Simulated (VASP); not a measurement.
# Ba2LiSi3 (P1) in VASP: further runs, part 2 of 2

VASP 6.6.1. The steps go on from the part before.

## 3. Single point, PBEsol

This run uses another cell than the first one, of 26.60 Å³/atom.

File INCAR:

```
PREC = Accurate
ENCUT = 520
EDIFF = 1E-6
ISMEAR = -1
SIGMA = 0.002
LREAL = Auto
LASPH = True
NELM = 100
ALGO = Normal
ISIF = 2
LWAVE = False
LCHARG = False
GGA = PS
NBANDS = 88
```

File KPOINTS:

```
Automatic mesh
0
Gamma
  1 1 1
```

File POSCAR:

```
Ba2LiSi3
1.0
   -0.2137700000      7.7347810000      9.8007170000
    4.1825640000      0.1333280000      9.6022490000
    4.3131780000      7.5536270000      0.0450780000
Ba Li Si
8 4 12
Direct
    0.8190855554      0.9340315643      0.1768183746
    0.1187825163      0.0923215831      0.8929265633
    0.3527088481      0.3829754273      0.1480762758
    0.1316835682      0.1261167126      0.3483414722
    0.6146172407      0.6340379711      0.3442896015
    0.3661743561      0.3788955799      0.6406464282
    0.5843754463      0.6192741558      0.8890586358
    0.8509904052      0.9043268225      0.6214237870
    0.1240986455      0.8580636607      0.2795902211
    0.8627613782      0.1408669512      0.8292371566
    0.0906314036      0.4385423473      0.0477937244
    0.4201981660      0.0501660368      0.4115070378
    0.6614286590      0.3156165920      0.1529746764
    0.7267036664      0.2283803172      0.3864046765
    0.2401268644      0.7987553358      0.6330567872
    0.3346021780      0.6379743871      0.8556241368
    0.6161646808      0.9519695412      0.5345348584
    0.8759078784      0.6117675255      0.9124330131
    0.6344990533      0.3018217915      0.6807388666
    0.3735056395      0.6204075554      0.3342894715
    0.8855860390      0.6188153431      0.4259914501
    0.0209923138      0.4550994311      0.6140959241
    0.4332601299      0.0218652450      0.8981000161
    0.5545744620      0.9080093167      0.1118303727
```

Potentials or basis: VASP PAW PBE potentials, release 64 (Ba_sv, Li_sv, Si).

Launch:

```
$ cat potpaw_PBE.64/Ba_sv/POTCAR potpaw_PBE.64/Li_sv/POTCAR potpaw_PBE.64/Si/POTCAR > POTCAR
$ mpirun -np 1 vasp_gam > vasp.out
```

Run time: 5.9 min. Hardware: 1 thread of Intel Xeon 8259CL, shared host; peak memory 0.88 GiB.

It converged, with:

```yaml
Free_energy: -96.1820 eV
Largest_force: 3.408 eV/Å
```

Forces on the atoms (eV/Å):
```
Ba  -3.304 -0.828 -0.115
Ba   0.620 -0.248  0.761
Ba  -0.085  0.095  0.150
Ba   0.653  0.324 -0.133
Ba  -0.942  1.731  0.076
Ba   1.103 -1.783 -1.133
Ba  -0.235  0.668  0.491
Ba  -0.792  1.637 -1.176
Li  -0.403 -0.953  0.117
Li  -0.533 -0.518  0.015
Li   0.280  0.002 -0.368
Li   1.333  0.122  0.126
Si   1.501  0.660  0.524
Si  -2.236  0.841  1.168
Si  -0.049 -0.513 -0.798
Si  -0.273 -0.848  0.021
Si   1.577  1.583 -2.354
Si  -0.046  0.294 -0.178
Si   2.183  0.183  1.109
Si   1.485 -0.451  0.086
Si  -0.216  0.986  0.591
Si  -0.181 -0.566 -0.442
Si   0.456 -0.020  0.567
Si  -1.894 -2.397  0.894
```

Levels at points of the mesh, in eV from the Fermi level:
```tsv
k point	band 68	band 69	band 70	band 71	band 72	band 73
(0.00, 0.00, 0.00)	-0.37	-0.22	-0.07	0.08	0.24	0.50
```

Caveat: the k points lie up to 0.88 Å⁻¹ apart, too coarse for converged energies, forces and pressures; the cutoff is under 1.25 times the usual one of these potentials, so pressure, stress and relaxed cells hold a basis-set (Pulay) error; the PAW data sets were made with another functional, which shifts forces and pressure a little; spin-orbit coupling is left out, which moves the levels of the heavy elements.

## 4. Single point, PBEsol

This run uses another cell than the first one, of 27.33 Å³/atom.

File INCAR:

```
SYSTEM = Ba2LiSi3
PREC = Accurate
ENCUT = 520
EDIFF = 1E-7
ISMEAR = -1
SIGMA = 0.002
LREAL = Auto
LASPH = .True.
NELM = 80
ALGO = Normal
ISIF = 2
LWAVE = .False.
LCHARG = .False.
GGA = PS
NBANDS = 88
```

File KPOINTS:

```
Automatic mesh
0
Gamma
  1 1 1
  0 0 0
```

File POSCAR:

```
Ba2LiSi3
1.0
    0.0670440000      7.7211390000      9.7998080000
    4.4252350000      0.1595870000      9.7060800000
    4.5204230000      7.6548570000      0.0811920000
Ba Li Si
8 4 12
Direct
    0.8590699793      0.8999778776      0.1456038316
    0.0871229612      0.1047909962      0.8991269498
    0.3342201424      0.3849063414      0.1561118353
    0.1624810934      0.1080506945      0.3395383358
    0.6336477969      0.6201183917      0.3344483705
    0.3475580680      0.3759343737      0.6312020731
    0.5868859217      0.6346546255      0.8993753370
    0.8494928936      0.9092169302      0.6182934686
    0.1248252722      0.9010103299      0.1214153559
    0.8200374445      0.1455954536      0.8058598305
    0.0707243787      0.4545486622      0.0816458340
    0.3172336473      0.1067826797      0.5804750874
    0.6815906198      0.2883381714      0.1553038888
    0.7761752059      0.2099165517      0.3690654697
    0.2388125757      0.7752922402      0.5990011760
    0.3476679125      0.6740782737      0.8136707965
    0.6279257391      0.9077365731      0.5651359823
    0.8718928600      0.6480469279      0.8944483444
    0.6066506984      0.3217584652      0.6949727689
    0.3237657429      0.6529836888      0.3565124714
    0.9013521884      0.5970051541      0.4352870607
   -0.0048591675      0.4582778787      0.6396831601
    0.3592635226      0.0761654496      0.9067212345
    0.5226327569      0.9413265150      0.0579966894
```

Launch:

```
$ cat potpaw_PBE.64/Ba_sv/POTCAR potpaw_PBE.64/Li_sv/POTCAR potpaw_PBE.64/Si/POTCAR > POTCAR
$ mpirun -np 1 vasp_gam > vasp.out
```

Run time: 7.4 min. Hardware: 1 thread of Intel Xeon 8259CL, shared host; peak memory 0.95 GiB.

The run converged. Its results:

```yaml
Free_energy: -97.0960 eV
Largest_force: 3.914 eV/Å
```

Forces in eV/Å, atoms in the order of the input:
```
Ba  -0.816 -0.151 -1.217
Ba   0.429 -1.320  1.278
Ba  -0.211  0.156  0.722
Ba   1.875 -0.688 -1.521
Ba  -0.195  0.331  0.404
Ba  -0.080 -0.252 -0.040
Ba  -0.451  0.286 -0.089
Ba  -0.878  0.890 -0.150
Li   0.280  1.292 -0.590
Li   0.340  0.551  0.269
Li  -0.035 -0.399 -0.399
Li  -0.297  0.027  0.693
Si   2.149 -0.156  0.180
Si  -0.674 -0.581 -0.152
Si   3.383  1.920  0.438
Si  -1.545 -0.862 -0.933
Si   1.216 -1.308 -0.869
Si   0.694  0.045 -0.523
Si   1.147 -0.800  1.048
Si  -2.948 -1.567 -0.101
Si  -0.276  0.513 -0.199
Si  -0.466  0.967  0.067
Si  -1.015  0.251  0.441
Si  -1.625  0.853  1.245
```

Levels at points of the mesh, in eV from the Fermi level:
| k point | band 67 | band 68 | band 69 | band 70 | band 71 | band 72 | band 73 | band 74 |
| --- | --- | --- | --- | --- | --- | --- | --- | --- |
| (0.00, 0.00, 0.00) | -0.58 | -0.44 | -0.32 | -0.13 | 0.08 | 0.23 | 0.36 | 0.68 |

Caveat: the k points lie up to 0.87 Å⁻¹ apart, too coarse for converged energies, forces and pressures; the cutoff is under 1.25 times the usual one of these potentials, so pressure, stress and relaxed cells hold a basis-set (Pulay) error; the PAW data sets were made with another functional, which shifts forces and pressure a little; spin-orbit coupling is left out, which moves the levels of the heavy elements.

## 5. Single point, PBEsol

This run uses another cell than the first one, of 27.33 Å³/atom.

File INCAR:

```
SYSTEM = Ba2LiSi3
PREC     = Accurate       ! precision mode
ENCUT    = 520            ! plane-wave cutoff, eV
EDIFF    = 1E-6           ! SCF threshold, eV
ISMEAR   = -1             ! smearing method
SIGMA    = 0.05           ! smearing width, eV
LREAL    = Auto         
LASPH    = .True.         ! aspherical terms in the spheres
NELM     = 80             ! most SCF steps
ALGO     = Normal         ! electronic algorithm
ISIF     = 2              ! what is computed and relaxed
LWAVE    = .False.        ! write WAVECAR
LCHARG   = .True.         ! write CHGCAR
GGA      = PS             ! functional
LELF     = .True.         ! ELF
LVHAR    = .True.       
NBANDS   = 88             ! bands
```

File KPOINTS:

```
regular mesh
0
Gamma
  1 1 1
  0 0 0
```

File POSCAR:

```
Ba2LiSi3
1.0
    0.0670438637      7.7211386662      9.7998081129
    4.4252347942      0.1595868941      9.7060801202
    4.5204230218      7.6548569879      0.0811923904
Ba Li Si
8 4 12
Direct
    0.8773565743      0.8505553969      0.0900958355
    0.0982981823      0.1343668061      0.8845864702
    0.3399536713      0.3749754030      0.1142711621
    0.1602961638      0.1153778653      0.4010418877
    0.6282510189      0.6186663237      0.3514573470
    0.2852090684      0.4651103456      0.6553271637
    0.6174242468      0.5943362302      0.8681329399
    0.8836061854      0.8521601164      0.6354606673
    0.1150530452      0.9080913496      0.1723663823
    0.7936063066      0.1437380338      0.8397043817
    0.0845553280      0.3795027544      0.1021015707
    0.4623041586      0.0961091884      0.3419590625
    0.5942552370      0.3556983401      0.1955370455
    0.7305024660      0.1844652560      0.4037503159
    0.1058957764      0.9212807597      0.7182550503
    0.2351797259      0.7348210220      0.8554016007
    0.5855771409      0.8467759421      0.6106637080
    0.8671651322      0.5708475256      0.9268883789
    0.5741322752      0.4605683696      0.6503118769
    0.3438909885      0.6941959027      0.3179269616
    0.9048958347      0.5888761767      0.4337242181
    0.0744791596      0.4229339852      0.5984228532
    0.4701077598      0.0125472830      0.8652193538
    0.5901251383      0.9348805894      0.0586382329
```

Launch:

```
$ cat potpaw_PBE.64/Ba_sv/POTCAR potpaw_PBE.64/Li_sv/POTCAR potpaw_PBE.64/Si/POTCAR > POTCAR
$ mpirun -np 1 vasp_gam > vasp.out
```

Wall time 7.8 min (1 thread of Intel Xeon 8259CL, shared host); peak memory 0.88 GiB.

The run converged. Its results:

```yaml
Free_energy: -95.6401 eV
Largest_force: 3.542 eV/Å
```

Forces on the atoms (eV/Å):
```
Ba   1.516  0.912 -0.301
Ba   0.199  0.479  1.202
Ba   0.334 -0.211  0.839
Ba  -0.246 -1.113 -0.672
Ba   0.469 -0.596  0.751
Ba  -0.792  0.517 -0.187
Ba   0.109  0.578 -0.325
Ba  -0.539 -1.300  0.135
Li  -0.113  0.340 -0.323
Li   1.077 -0.694  0.202
Li  -0.184 -0.189 -0.185
Li   1.102  0.726 -0.234
Si   0.250  0.687 -0.288
Si   0.786 -0.842  0.509
Si  -1.973 -2.378  0.128
Si  -0.986  3.401  0.089
Si  -0.253 -0.979  0.480
Si   0.316 -0.087  1.160
Si  -1.027  1.452 -2.069
Si   0.020 -0.023 -0.521
Si  -0.696  0.777  0.118
Si   0.501 -1.089 -0.143
Si   1.794  0.534  0.249
Si  -1.666 -0.900 -0.615
```

Levels at points of the mesh, in eV from the Fermi level:
```csv
k point,band 66,band 67,band 68,band 69,band 70,band 71,band 72,band 73,band 74,band 75
"(0.00, 0.00, 0.00)",-1.01,-0.68,-0.41,-0.32,-0.04,0.05,0.18,0.34,0.49,0.57
```

Caveat: the k points lie up to 0.87 Å⁻¹ apart, too coarse for converged energies, forces and pressures; the cutoff is under 1.25 times the usual one of these potentials, so pressure, stress and relaxed cells hold a basis-set (Pulay) error; the atoms stand as in a frame of molecular dynamics; the PAW data sets were made with another functional, which shifts forces and pressure a little; spin-orbit coupling is left out, which moves the levels of the heavy elements.

## 6. Overview

```csv
cell,smearing,largest force (eV/Å)
"a = 12.426, b = 10.598, c = 8.749 Å, angles 75.5, 56.1, 43.2°, 24 atoms, atomic positions A",fermi-dirac 0.002 eV,2.17
"a = 12.487, b = 10.474, c = 8.698 Å, angles 77.7, 57.8, 43.9°, 24 atoms, atomic positions B",fermi-dirac 0.002 eV,3.41
"a = 12.476, b = 10.668, c = 8.890 Å, angles 76.6, 57.1, 43.4°, 24 atoms, atomic positions C",fermi-dirac 0.002 eV,3.91
"a = 12.476, b = 10.668, c = 8.890 Å, angles 76.6, 57.1, 43.4°, 24 atoms, atomic positions D",fermi-dirac 0.05 eV,3.54
```

Alike in all rows: task single point; level PBEsol; potentials or basis VASP PAW PBE potentials, release 64 (Ba_sv, Li_sv, Si); no spin polarisation; k mesh 1 × 1 × 1; cutoff (eV) 520.

Caveats: all runs use coarse meshes; the cutoff is under 1.25 times the usual one of these potentials, so pressure, stress and relaxed cells hold a basis-set (Pulay) error; the PAW data sets were made with another functional, which shifts forces and pressure a little; spin-orbit coupling is left out, which moves the levels of the heavy elements; the atoms stand as in a frame of molecular dynamics (at least some runs).

Total energies depend on the potentials used, so only differences within one code and one set of settings carry meaning.
